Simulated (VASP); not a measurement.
# NbIn2Se2 in VASP: work function with PBE

Aim: the work function of NbIn2Se2 with PBE.

Everything below comes from runs of VASP 6.6.1. Logs are shortened: lines on timing, memory, paths and dates and some standing lists are left out, and cuts for length are marked.

## 1. The cell of the first run

The cell holds a slab with vacuum, 5 atoms: a = 3.460 Å, b = 3.460 Å, c = 24.308 Å, α = 90.00°, β = 90.00°, γ = 120.00°.

## 2. Work function, PBE (the (0 0 1) slab of NbInSe2, cut from the database cell, not relaxed)

INCAR reads:

```
  PREC = Accurate
  ENCUT = 520
  EDIFF = 1E-7
  ISMEAR = 0
  SIGMA = 0.05
  LREAL = F
  LASPH = T
  NELM = 60
  ALGO = Fast
  ISIF = 2
  LWAVE = F
  LCHARG = T
  LDIPOL = T
  IDIPOL = 3
  DIPOL = 0.5 0.5 0.500
  GGA = PE
  LELF = T
  LVHAR = T
  LVACPOTAV = T
```

KPOINTS reads:

```
regular mesh
0
Gamma
  9 9 1
```

POSCAR reads:

```
NbIn2Se2
1.0
    3.4598176365      0.0000000000      0.0000000000
   -1.7299088182      2.9962899657      0.0000000000
    0.0000000000      0.0000000000     24.3075699500
In Se Nb
2 2 1
Direct
    0.6666666700      0.3333333400      0.3085458569
    0.6666666700      0.3333333400      0.6914541431
    0.6666666700      0.3333333400      0.4314485039
    0.6666666700      0.3333333400      0.5685514961
    0.0000000000      0.0000000000      0.5000000000
```

Potentials or basis: VASP PAW PBE potentials, release 64 (In_d, Se, Nb_sv).

Launch:

```bash
cat potpaw_PBE.64/In_d/POTCAR potpaw_PBE.64/Se/POTCAR potpaw_PBE.64/Nb_sv/POTCAR > POTCAR
mpirun -np 1 vasp_std > vasp.out
```

OUTCAR:

```text
PREC = Accurate
   ENCUT = 520
   EDIFF = 1E-7
   ISMEAR = 0
   LREAL = F
   LASPH = T
   NELM = 60
   ISIF = 2
   GGA = PE

 ion  position               nearest neighbor table
   1  0.667  0.333  0.309-   3 2.99
   2  0.667  0.333  0.691-   4 2.99
   3  0.667  0.333  0.431-   5 2.60   5 2.60   5 2.60   1 2.99
   4  0.667  0.333  0.569-   5 2.60   5 2.60   5 2.60   2 2.99
   5  0.000  0.000  0.500-   3 2.60   4 2.60   3 2.60   4 2.60   3 2.60   4 2.60

  LATTYP: Found a hexagonal cell.
 ALAT       =     3.4598176365
 C/A-ratio  =     7.0256795311

  Lattice vectors:

 A1 = (   3.4598176365,   0.0000000000,   0.0000000000)
 A2 = (  -1.7299088182,   2.9962899657,   0.0000000000)
 A3 = (   0.0000000000,   0.0000000000,  24.3075699500)

Analysis of symmetry for initial positions (statically):
=====================================================================
 Subroutine PRICEL returns:
 Original cell was already a primitive cell.

 Routine SETGRP: Setting up the symmetry group for a
 hexagonal supercell.

 Subroutine GETGRP returns: Found 12 space group operations
 (whereof 12 operations were pure point group operations)
 out of a pool of 24 trial point group operations.

The static configuration has the point symmetry D_3h.

Analysis of symmetry for dynamics (positions and initial velocities):
=====================================================================
 Subroutine PRICEL returns:
 Original cell was already a primitive cell.

 Routine SETGRP: Setting up the symmetry group for a
 hexagonal supercell.

 Subroutine GETGRP returns: Found 12 space group operations
 (whereof 12 operations were pure point group operations)
 out of a pool of 24 trial point group operations.

The dynamic configuration has the point symmetry D_3h.

 Subroutine INISYM returns: Found 12 space group operations
 (whereof 12 operations are pure point group operations),
 and found     1 'primitive' translations

----------------------------------------------------------------------------------------

                                     Primitive cell

  volume of cell :     251.9873

  direct lattice vectors                    reciprocal lattice vectors
     3.459817636  0.000000000  0.000000000     0.289032575  0.166873035  0.000000000
    -1.729908818  2.996289966  0.000000000     0.000000000  0.333746070  0.000000000
     0.000000000  0.000000000 24.307569950     0.000000000  0.000000000  0.041139448

  length of vectors
     3.459817636  3.459817637 24.307569950     0.333746070  0.333746070  0.041139448

  position of ions in fractional coordinates (direct lattice)
     0.666666670  0.333333340  0.308545857
     0.666666670  0.333333340  0.691454143
     0.666666670  0.333333340  0.431448504
     0.666666670  0.333333340  0.568551496
     0.000000000  0.000000000  0.500000000

  ion indices of the primitive-cell ions
   primitive index   ion index
                 1           1
                 2           2
                 3           3
                 4           4
                 5           5

----------------------------------------------------------------------------------------

 KPOINTS: regular mesh

Automatic generation of k-mesh.
 Grid dimensions read from file:
 generate k-points for:    9    9    1

 Generating k-lattice:

  Cartesian coordinates                     Fractional coordinates (reciprocal lattice)
     0.032114731  0.018541448  0.000000000     0.111111111  0.000000000  0.000000000
     0.000000000  0.037082897  0.000000000     0.000000000  0.111111111  0.000000000
     0.000000000  0.000000000  0.041139448     0.000000000  0.000000000  1.000000000

  Length of vectors
     0.037082897  0.037082897  0.041139448

  Shift w.r.t. Gamma in fractional coordinates (k-lattice)
     0.000000000  0.000000000  0.000000000

 Subroutine IBZKPT returns following result:
 ===========================================

 Found     12 irreducible k-points:

 Following reciprocal coordinates:
            Coordinates               Weight
  0.000000  0.000000  0.000000      1.000000
  0.111111  0.000000  0.000000      6.000000
  0.222222  0.000000  0.000000      6.000000
  0.333333  0.000000  0.000000      6.000000
  0.444444  0.000000  0.000000      6.000000
  0.111111  0.111111  0.000000      6.000000
  0.222222  0.111111  0.000000     12.000000
  0.333333  0.111111  0.000000     12.000000
  0.444444  0.111111  0.000000      6.000000
  0.222222  0.222222  0.000000      6.000000
  0.333333  0.222222  0.000000     12.000000
  0.333333  0.333333  0.000000      2.000000
   k-points           NKPTS =     12   k-points in BZ     NKDIM =     12   number of bands    NBANDS=     30
   number of dos      NEDOS =    301   number of ions     NIONS =      5
   total plane-waves  NPLWV = 150528
   dimension x,y,z NGX =    28 NGY =   28 NGZ =  192
   dimension x,y,z NGXF=    56 NGYF=   56 NGZF=  384
   ions per type =               2   2   1
   NGX,Y,Z   is equivalent  to a cutoff of  13.45, 13.45, 13.13 a.u.
   NGXF,Y,Z  is equivalent  to a cutoff of  26.91, 26.91, 26.26 a.u.
 SYSTEM =  unknown system
   PREC   = accura    normal or accurate (medium, high low for compatibility)
   ISTART =      0    job   : 0-new  1-cont  2-samecut
   ICHARG =      2    charge: 1-file 2-atom 10-const
   ISPIN  =      1    spin polarized calculation?
   LNONCOLLINEAR =      F non collinear calculations
   LSORBIT =      F    spin-orbit coupling
   LASPH  =      T    aspherical Exc in radial PAW
   ENCUT  =  520.0 eV  38.22 Ry    6.18 a.u.   6.43  6.43 45.20*2*pi/ulx,y,z
   NELM   =     60;   NELMIN=  2; NELMDL= -5     # of ELM steps
   EDIFF  = 0.1E-06   stopping-criterion for ELM
   LREAL  =      F    real-space projection
   EDIFFG = 0.1E-05   stopping-criterion for IOM
   NSW    =      0    number of steps for IOM
   IBRION =     -1    ionic relax: 0-MD 1-quasi-New 2-CG
   NFREE  =      0    steps in history (QN), initial steepest desc. (CG)
   ISIF   =      2    stress and relaxation
   ISYM   =      2    0-nonsym 1-usesym 2-fastsym
   POTIM  = 0.5000    time-step for ionic-motion
   TEBEG  =    0.0;   TEEND  =   0.0 temperature during run
   PSTRESS=    0.0 pullay stress
   NELECT =      51.0000    total number of electrons
   NUPDOWN=      -1.0000    fix difference up-down
   EMIN   =  10.00;   EMAX   =-10.00  energy-range for DOS
   EFERMI =   0.00;   METHOD = LEGACY
   ISMEAR =     0;   SIGMA  =   0.05  broadening in eV -4-tet -1-fermi 0-gaus
   EFERMI_NEDOS =   21; number of points for ismear=-14 and -15
   IALGO  =     68    algorithm
   IMIX   =      4    mixing-type and parameters
     AMIX     =   0.40;   BMIX     =  1.00
     AMIX_MAG =   1.60;   BMIX_MAG =  1.00
  volume/ion in A,a.u.               =      50.40       340.10
  Fermi-wavevector in a.u.,A,eV,Ry     =   0.961181  1.816369 12.570010  0.923870
  Thomas-Fermi vector in A             =   2.090531
   LORBIT       =      0    0 simple, 1 ext, 2 COOP (PROOUT), +10 PAW based schemes
   GGA     = PE    functional components
   LHFCALC =     F    Hartree Fock is set to
   AEXX    =    0.0000 exact exchange contribution
   IVDW    =     0    specifies the selected vdW correction
   LEPSILON=     F    determine dielectric tensor
   LRPA    =     F    only Hartree local field effects (RPA)
 non-spin polarized calculation
 RMM-DIIS sequential band-by-band and
 Gauss-broadening in eV      SIGMA  =   0.05
  energy-cutoff  :      520.00
  volume of cell :      251.99
 maximum number of plane-waves:      6835
 NGX is ok and might be reduce to    28
   NGX = 13   NGY = 13   NGZ = 91

 dipolmoment           0.000000      0.000000      0.000000 electrons x Angstroem

 number of electron      50.9999999 magnetization

 dipolmoment           0.000000      0.000000     -0.000000 electrons x Angstroem

 Free energy of the ion-electron system (eV)
  ---------------------------------------------------
  ext. energy  EPLUGINS =         0.00000000
  ---------------------------------------------------
  free energy    TOTEN  =       -24.89670626 eV

  energy without entropy =      -24.89308893  energy(sigma->0) =      -24.89489759

 E-fermi :   1.3597     XC(G=0):  -5.5449

 val. band max:        1.3165195548   @ k =   0.3333   0.3333   0.0000
 cond. band min:       1.3874480057   @ k =   0.3333   0.2222   0.0000
 fundamental gap:      0.0709284509
 Fermi energy:         1.3597167485

 k-point     1 :       0.0000    0.0000    0.0000
  band No.  band energies     occupation
      1     -53.8019      2.00000
      2     -29.8994      2.00000
      3     -29.7837      2.00000
      4     -29.7837      2.00000
      5     -13.4253      2.00000
      6     -13.3916      2.00000
[... 22 lines left out ...]
     29       3.9544      0.00000
     30       3.9721      0.00000

 k-point     2 :       0.1111    0.0000    0.0000
  band No.  band energies     occupation
      1     -53.7994      2.00000
      2     -29.8924      2.00000
      3     -29.8149      2.00000
      4     -29.7906      2.00000
      5     -13.4004      2.00000
      6     -13.3762      2.00000
[... 22 lines left out ...]
     29       3.8243      0.00000
     30       3.8850      0.00000

 k-point     3 :       0.2222    0.0000    0.0000
  band No.  band energies     occupation
      1     -53.7928      2.00000
      2     -29.8930      2.00000
      3     -29.8747      2.00000
      4     -29.8082      2.00000
      5     -13.3633      2.00000
      6     -13.3555      2.00000
[... 22 lines left out ...]
     29       4.0004      0.00000
     30       4.1592      0.00000

 k-point     4 :       0.3333    0.0000    0.0000
  band No.  band energies     occupation
      1     -53.7854      2.00000
      2     -29.9804      2.00000
      3     -29.8544      2.00000
      4     -29.8280      2.00000
      5     -13.3672      2.00000
      6     -13.3660      2.00000
[... 220 lines left out ...]
     29       3.5855      0.00000
     30       3.8152      0.00000

 k-point    11 :       0.3333    0.2222    0.0000
  band No.  band energies     occupation
      1     -53.7784      2.00000
      2     -30.0064      2.00000
      3     -29.9030      2.00000
      4     -29.8354      2.00000
      5     -13.2858      2.00000
      6     -13.2856      2.00000
[... 22 lines left out ...]
     29       3.1817      0.00000
     30       3.2683      0.00000

 k-point    12 :       0.3333    0.3333    0.0000
  band No.  band energies     occupation
      1     -53.7771      2.00000
      2     -29.9843      2.00000
      3     -29.9440      2.00000
      4     -29.8319      2.00000
      5     -13.2607      2.00000
      6     -13.2607      2.00000
[... 22 lines left out ...]
     29       1.8105      0.00000
     30       3.0582      0.00000

------------------------ aborting loop because EDIFF is reached ----------------------------------------

  FORCE on cell =-STRESS in cart. coord.  units (eV):
  Direction    XX          YY          ZZ          XY          YZ          ZX
  --------------------------------------------------------------------------------------
  -------------------------------------------------------------------------------------
  Total       -0.5924927     -0.5924927     -1.2134047     -0.0000000      0.0000000      0.0000000
  in kB       -3.7671678     -3.7671678     -7.7150308     -0.0000000      0.0000000      0.0000000
  external PRESSURE =      -5.0831222 kB  Pullay stress =       0.0000000 kB

 VOLUME and BASIS-vectors are now :
 -----------------------------------------------------------------------------
  energy-cutoff  :      520.00
  volume of cell :      251.99
      direct lattice vectors                 reciprocal lattice vectors
     3.459817636  0.000000000  0.000000000     0.289032575  0.166873035  0.000000000
    -1.729908818  2.996289966  0.000000000     0.000000000  0.333746070  0.000000000
     0.000000000  0.000000000 24.307569950     0.000000000  0.000000000  0.041139448

 POSITION                                       TOTAL-FORCE (eV/Angst)
 -----------------------------------------------------------------------------------
      1.72991      0.99876      7.50000         0.000000      0.000000      0.206382
      1.72991      0.99876     16.80757        -0.000000     -0.000000     -0.206382
      1.72991      0.99876     10.48746         0.000000     -0.000000     -0.221187
      1.72991      0.99876     13.82011        -0.000000     -0.000000      0.221187
      0.00000      0.00000     12.15378        -0.000000      0.000000      0.000000
 -----------------------------------------------------------------------------------
    total drift:                                0.000001     -0.000031      0.000000

  FREE ENERGIE OF THE ION-ELECTRON SYSTEM (eV)
  ---------------------------------------------------
  free  energy   TOTEN  =       -24.8967062563 eV

  energy  without entropy=      -24.8930889291  energy(sigma->0) =      -24.89489759

 vacuum level on the upper side and lower side of the slab         4.818         4.818
```

Wall time 11 min (1 thread of Intel Xeon Platinum 8375C at 2.90GHz (Ice Lake), shared host); peak memory 0.43 GiB.

Results:

| Quantity | Value |
| --- | --- |
| Free energy | -24.8967 eV |
| Largest force | 0.221 eV/Å |
| Band gap on the k mesh | none (metal or under the smearing width) |
| Work function of the upper face | 3.46 eV |
| Work function of the lower face | 3.46 eV |

Forces on the atoms (eV/Å):
```
In   0.000  0.000  0.206
In   0.000  0.000 -0.206
Se   0.000  0.000 -0.221
Se   0.000  0.000  0.221
Nb   0.000  0.000  0.000
```
